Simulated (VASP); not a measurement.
# CsGeCl3 (R3m) in VASP: single point with BLYP

Aim: the single point of CsGeCl3 with BLYP.

Everything below comes from runs of VASP 6.6.1. Logs are shortened: lines on timing, memory, paths and dates and some standing lists are left out, and cuts for length are marked.

**1. The cell of the first run**

It takes space group R3m (No. 160, trigonal). Conventional cell: a = 7.694 Å, b = 7.694 Å, c = 9.535 Å, α = 90.00°, β = 90.00°, γ = 120.00°. Within 5.1 Å of Cs (site symmetry 3m) lie 12 Cl at 3.85 to 3.90 Å and 8 Ge at 4.57 to 4.97 Å. Within 3.2 Å of Ge (site symmetry 3m) lie 6 Cl at 2.39 to 3.08 Å. Cl (site symmetry m) has 2 Ge at 2.39 to 3.08 Å within 3.2 Å.

**2. Single point, BLYP**

INCAR

```
PREC = Accurate ; ENCUT = 520
EDIFF = 1E-7 ; ISMEAR = 0
SIGMA = 0.02 ; LREAL = False
LASPH = True ; NELM = 100
ALGO = Normal ; ISIF = 2
LWAVE = False ; LCHARG = False
GGA = B5 ; ALDAX = 1.0
AGGAX = 1.0 ; AGGAC = 1.0
ALDAC = 0.0 ; NBANDS = 30
```

KPOINTS

```
regular mesh
0
Gamma
  6 6 6
```

POSCAR

```
CsGeCl3
1.0
    3.8468163907      2.2209604787      3.1783005336
   -3.8468163907      2.2209604787      3.1783005336
    0.0000000000     -4.4419209574      3.1783005336
Cs Ge Cl
1 1 3
Direct
    0.9940955921      0.9940955921      0.9940955921
    0.5152684446      0.5152684446      0.5152684446
    0.4970276401      0.4970276401      0.9525806932
    0.4970276401      0.9525806932      0.4970276401
    0.9525806932      0.4970276401      0.4970276401
```

Potentials or basis: VASP PAW PBE potentials, release 64 (Cs_sv, Ge_d, Cl).

The run is started by

```
cat potpaw_PBE.64/Cs_sv/POTCAR potpaw_PBE.64/Ge_d/POTCAR potpaw_PBE.64/Cl/POTCAR > POTCAR
mpirun -np 1 vasp_std > vasp.out
```

OUTCAR:

```text
PREC = Accurate
   ENCUT = 520
   EDIFF = 1E-7
   ISMEAR = 0
   LREAL = False
   LASPH = True
   NELM = 100
   ISIF = 2
   GGA = B5

 ion  position               nearest neighbor table
   1  0.994  0.994  0.994-
   2  0.515  0.515  0.515-   4 2.39   5 2.39   3 2.39
   3  0.497  0.497  0.953-   2 2.39
   4  0.497  0.953  0.497-   2 2.39
   5  0.953  0.497  0.497-   2 2.39

  LATTYP: Found a trigonal (rhomboedric) cell.
 ALAT       =     5.4618912543
 COS(alpha) =     0.0079197291

  Lattice vectors:

 A1 = (   3.8468163907,   2.2209604787,   3.1783005336)
 A2 = (  -3.8468163907,   2.2209604787,   3.1783005336)
 A3 = (   0.0000000000,  -4.4419209574,   3.1783005336)

Analysis of symmetry for initial positions (statically):
=====================================================================
 Subroutine PRICEL returns:
 Original cell was already a primitive cell.

 Routine SETGRP: Setting up the symmetry group for a
 trigonal (rhombohedral) supercell.

 Subroutine GETGRP returns: Found  6 space group operations
 (whereof  6 operations were pure point group operations)
 out of a pool of 12 trial point group operations.

The static configuration has the point symmetry C_3v.

Analysis of symmetry for dynamics (positions and initial velocities):
=====================================================================
 Subroutine PRICEL returns:
 Original cell was already a primitive cell.

 Routine SETGRP: Setting up the symmetry group for a
 trigonal (rhombohedral) supercell.

 Subroutine GETGRP returns: Found  6 space group operations
 (whereof  6 operations were pure point group operations)
 out of a pool of 12 trial point group operations.

The dynamic configuration has the point symmetry C_3v.

 Subroutine INISYM returns: Found  6 space group operations
 (whereof  6 operations are pure point group operations),
 and found     1 'primitive' translations

----------------------------------------------------------------------------------------

                                     Primitive cell

  volume of cell :     162.9253

  direct lattice vectors                    reciprocal lattice vectors
     3.846816391  2.220960479  3.178300534     0.129977610  0.075042608  0.104877852
    -3.846816391  2.220960479  3.178300534    -0.129977610  0.075042608  0.104877852
     0.000000000 -4.441920957  3.178300534     0.000000000 -0.150085216  0.104877852

  length of vectors
     5.461891254  5.461891254  5.461891254     0.183098159  0.183098159  0.183098159

  position of ions in fractional coordinates (direct lattice)
     0.994095592  0.994095592  0.994095592
     0.515268445  0.515268445  0.515268445
     0.497027640  0.497027640  0.952580693
     0.497027640  0.952580693  0.497027640
     0.952580693  0.497027640  0.497027640

  ion indices of the primitive-cell ions
   primitive index   ion index
                 1           1
                 2           2
                 3           3
                 4           4
                 5           5

----------------------------------------------------------------------------------------

 KPOINTS: regular mesh

Automatic generation of k-mesh.
 Grid dimensions read from file:
 generate k-points for:    6    6    6

 Generating k-lattice:

  Cartesian coordinates                     Fractional coordinates (reciprocal lattice)
     0.021662935  0.012507101  0.017479642     0.166666667  0.000000000 -0.000000000
    -0.021662935  0.012507101  0.017479642     0.000000000  0.166666667 -0.000000000
     0.000000000 -0.025014203  0.017479642    -0.000000000 -0.000000000  0.166666667

  Length of vectors
     0.030516360  0.030516360  0.030516360

  Shift w.r.t. Gamma in fractional coordinates (k-lattice)
     0.000000000  0.000000000  0.000000000

 Subroutine IBZKPT returns following result:
 ===========================================

 Found     32 irreducible k-points:

 Following reciprocal coordinates:
            Coordinates               Weight
  0.000000  0.000000  0.000000      1.000000
  0.166667  0.000000  0.000000      6.000000
  0.333333 -0.000000  0.000000      6.000000
  0.500000 -0.000000  0.000000      3.000000
  0.166667  0.166667  0.000000      6.000000
  0.333333  0.166667  0.000000     12.000000
[... 16 lines left out ...]
  0.500000  0.500000  0.166667      6.000000
 -0.333333  0.500000  0.166667     12.000000
 [... further k-points ...]
   k-points           NKPTS =     32   k-points in BZ     NKDIM =     32   number of bands    NBANDS=     30
   number of dos      NEDOS =    301   number of ions     NIONS =      5
   total plane-waves  NPLWV =  74088
   dimension x,y,z NGX =    42 NGY =   42 NGZ =   42
   dimension x,y,z NGXF=    84 NGYF=   84 NGZF=   84
   ions per type =               1   1   3
   NGX,Y,Z   is equivalent  to a cutoff of  12.78, 12.78, 12.78 a.u.
   NGXF,Y,Z  is equivalent  to a cutoff of  25.57, 25.57, 25.57 a.u.
 SYSTEM =  unknown system
   PREC   = accura    normal or accurate (medium, high low for compatibility)
   ISTART =      0    job   : 0-new  1-cont  2-samecut
   ICHARG =      2    charge: 1-file 2-atom 10-const
   ISPIN  =      1    spin polarized calculation?
   LNONCOLLINEAR =      F non collinear calculations
   LSORBIT =      F    spin-orbit coupling
   LASPH  =      T    aspherical Exc in radial PAW
   ENCUT  =  520.0 eV  38.22 Ry    6.18 a.u.  10.16 10.16 10.16*2*pi/ulx,y,z
   NELM   =    100;   NELMIN=  2; NELMDL= -5     # of ELM steps
   EDIFF  = 0.1E-06   stopping-criterion for ELM
   LREAL  =      F    real-space projection
   EDIFFG = 0.1E-05   stopping-criterion for IOM
   NSW    =      0    number of steps for IOM
   IBRION =     -1    ionic relax: 0-MD 1-quasi-New 2-CG
   NFREE  =      0    steps in history (QN), initial steepest desc. (CG)
   ISIF   =      2    stress and relaxation
   ISYM   =      2    0-nonsym 1-usesym 2-fastsym
   POTIM  = 0.5000    time-step for ionic-motion
   TEBEG  =    0.0;   TEEND  =   0.0 temperature during run
   PSTRESS=    0.0 pullay stress
   NELECT =      44.0000    total number of electrons
   NUPDOWN=      -1.0000    fix difference up-down
   EMIN   =  10.00;   EMAX   =-10.00  energy-range for DOS
   EFERMI =   0.00;   METHOD = LEGACY
   ISMEAR =     0;   SIGMA  =   0.02  broadening in eV -4-tet -1-fermi 0-gaus
   EFERMI_NEDOS =   21; number of points for ismear=-14 and -15
   IALGO  =     38    algorithm
   IMIX   =      4    mixing-type and parameters
     AMIX     =   0.40;   BMIX     =  1.00
     AMIX_MAG =   1.60;   BMIX_MAG =  1.00
  volume/ion in A,a.u.               =      32.59       219.89
  Fermi-wavevector in a.u.,A,eV,Ry     =   1.058188  1.999686 15.235289  1.119762
  Thomas-Fermi vector in A             =   2.193488
   LORBIT       =      0    0 simple, 1 ext, 2 COOP (PROOUT), +10 PAW based schemes
   GGA     = B5    functional components
   LHFCALC =     F    Hartree Fock is set to
   AEXX    =    0.0000 exact exchange contribution
   IVDW    =     0    specifies the selected vdW correction
   LEPSILON=     F    determine dielectric tensor
   LRPA    =     F    only Hartree local field effects (RPA)
 non-spin polarized calculation
 Gauss-broadening in eV      SIGMA  =   0.02
  energy-cutoff  :      520.00
  volume of cell :      162.93
 maximum number of plane-waves:      4416
 NGX is ok and might be reduce to    42
   NGX = 21   NGY = 21   NGZ = 21

 number of electron      43.9999993 magnetization

 Free energy of the ion-electron system (eV)
  ---------------------------------------------------
  ext. energy  EPLUGINS =         0.00000000
  ---------------------------------------------------
  free energy    TOTEN  =       -16.19491114 eV

  energy without entropy =      -16.19491114  energy(sigma->0) =      -16.19491114

 E-fermi :   1.8386     XC(G=0):  -7.5876

 val. band max:        1.6712553087   @ k =   0.5000   0.5000   0.5000
 cond. band min:       3.8214857793   @ k =   0.5000   0.5000   0.5000
 fundamental gap:      2.1502304706
 Fermi energy:         1.8385541234

 k-point     1 :       0.0000    0.0000    0.0000
  band No.  band energies     occupation
      1     -22.8808      2.00000
      2     -22.8808      2.00000
      3     -22.8458      2.00000
      4     -22.8458      2.00000
      5     -22.8254      2.00000
      6     -19.4031      2.00000
[... 22 lines left out ...]
     29       7.5748      0.00000
     30       7.5775      0.00000

 k-point     2 :       0.1667    0.0000    0.0000
  band No.  band energies     occupation
      1     -22.8809      2.00000
      2     -22.8806      2.00000
      3     -22.8458      2.00000
      4     -22.8458      2.00000
      5     -22.8254      2.00000
      6     -19.4022      2.00000
[... 22 lines left out ...]
     29       7.2346      0.00000
     30       7.6860      0.00000

 k-point     3 :       0.3333   -0.0000    0.0000
  band No.  band energies     occupation
      1     -22.8809      2.00000
      2     -22.8801      2.00000
      3     -22.8459      2.00000
      4     -22.8456      2.00000
      5     -22.8254      2.00000
      6     -19.4003      2.00000
[... 22 lines left out ...]
     29       7.4019      0.00000
     30       8.1242      0.00000

 k-point     4 :       0.5000   -0.0000    0.0000
  band No.  band energies     occupation
      1     -22.8809      2.00000
      2     -22.8799      2.00000
      3     -22.8459      2.00000
      4     -22.8455      2.00000
      5     -22.8255      2.00000
      6     -19.3994      2.00000
[... 616 lines left out ...]
     29       7.8109      0.00000
     30       8.1030      0.00000

 k-point    23 :       0.5000    0.5000    0.1667
  band No.  band energies     occupation
      1     -22.8801      2.00000
      2     -22.8794      2.00000
      3     -22.8457      2.00000
      4     -22.8454      2.00000
      5     -22.8255      2.00000
      6     -19.3959      2.00000
[... 22 lines left out ...]
     29       7.9632      0.00000
     30       8.0343      0.00000

 k-point    24 :      -0.3333    0.5000    0.1667
  band No.  band energies     occupation
      1     -22.8802      2.00000
      2     -22.8796      2.00000
      3     -22.8457      2.00000
      4     -22.8454      2.00000
      5     -22.8255      2.00000
      6     -19.3966      2.00000
[... 22 lines left out ...]
     29       8.0029      0.00000
     30       8.2664      0.00000

 [... further k-points ...]

------------------------ aborting loop because EDIFF is reached ----------------------------------------

  FORCE on cell =-STRESS in cart. coord.  units (eV):
  Direction    XX          YY          ZZ          XY          YZ          ZX
  --------------------------------------------------------------------------------------
  -------------------------------------------------------------------------------------
  Total        2.3411135      2.3411135      2.1421026      0.0000000      0.0000000      0.0000000
  in kB       23.0220795     23.0220795     21.0650433      0.0000000      0.0000000      0.0000000
  external PRESSURE =      22.3697341 kB  Pullay stress =       0.0000000 kB

 VOLUME and BASIS-vectors are now :
 -----------------------------------------------------------------------------
  energy-cutoff  :      520.00
  volume of cell :      162.93
      direct lattice vectors                 reciprocal lattice vectors
     3.846816391  2.220960479  3.178300534     0.129977610  0.075042608  0.104877852
    -3.846816391  2.220960479  3.178300534    -0.129977610  0.075042608  0.104877852
     0.000000000 -4.441920957  3.178300534     0.000000000 -0.150085216  0.104877852

 POSITION                                       TOTAL-FORCE (eV/Angst)
 -----------------------------------------------------------------------------------
      0.00000      0.00000      9.47860         0.000000      0.000000      0.043586
      0.00000      0.00000      4.91303         0.000000      0.000000     -0.413156
      0.00000     -2.02353      6.18699         0.000000     -0.292529      0.123190
     -1.75243      1.01177      6.18699        -0.253337      0.146264      0.123190
      1.75243      1.01177      6.18699         0.253337      0.146264      0.123190
 -----------------------------------------------------------------------------------
    total drift:                                0.000000     -0.000015     -0.002434

  FREE ENERGIE OF THE ION-ELECTRON SYSTEM (eV)
  ---------------------------------------------------
  free  energy   TOTEN  =       -16.1949111357 eV

  energy  without entropy=      -16.1949111357  energy(sigma->0) =      -16.19491114
```

Run time: 2.3 min. Hardware: 1 thread of Intel Xeon Platinum 8488C (Sapphire Rapids), shared host; peak memory 0.34 GiB.

What came out:

| Property | Result |
| --- | --- |
| Free energy | -16.1949 eV |
| Pressure | 2.2 GPa |
| Largest force | 0.413 eV/Å |
| Band gap on the k mesh | 2.15 eV |

Forces on the atoms (eV/Å):
```
Cs   0.000  0.000  0.044
Ge   0.000  0.000 -0.413
Cl   0.000 -0.293  0.123
Cl  -0.253  0.146  0.123
Cl   0.253  0.146  0.123
```

Stress tensor (GPa, compression positive):
```
2.30 0.00 0.00
0.00 2.30 0.00
0.00 0.00 2.11
```

Levels at points of the mesh, in eV from the valence-band top:
| k point | band 18 | band 19 | band 20 | band 21 | band 22 | band 23 | band 24 | band 25 | band 26 | band 27 |
| --- | --- | --- | --- | --- | --- | --- | --- | --- | --- | --- |
| (0.00, 0.00, 0.00) | -2.70 | -2.55 | -2.44 | -2.44 | -2.28 | 3.71 | 4.46 | 4.46 | 5.10 | 5.30 |
| (0.50, 0.00, 0.00) | -2.74 | -2.67 | -2.57 | -2.55 | -1.57 | 2.93 | 4.94 | 5.31 | 5.32 | 5.44 |
| (0.50, 0.50, 0.00) | -2.98 | -2.64 | -2.62 | -2.16 | -0.74 | 2.51 | 2.59 | 5.02 | 5.68 | 6.04 |
| (0.50, 0.50, 0.50) | -3.19 | -2.18 | -2.18 | -2.13 | 0.00 | 2.15 | 2.15 | 2.15 | 5.51 | 5.61 |

Caveat: the PAW data sets were made with another functional, which shifts forces and pressure a little; spin-orbit coupling is left out, which moves the levels of the heavy elements. A k mesh can miss the band edges.
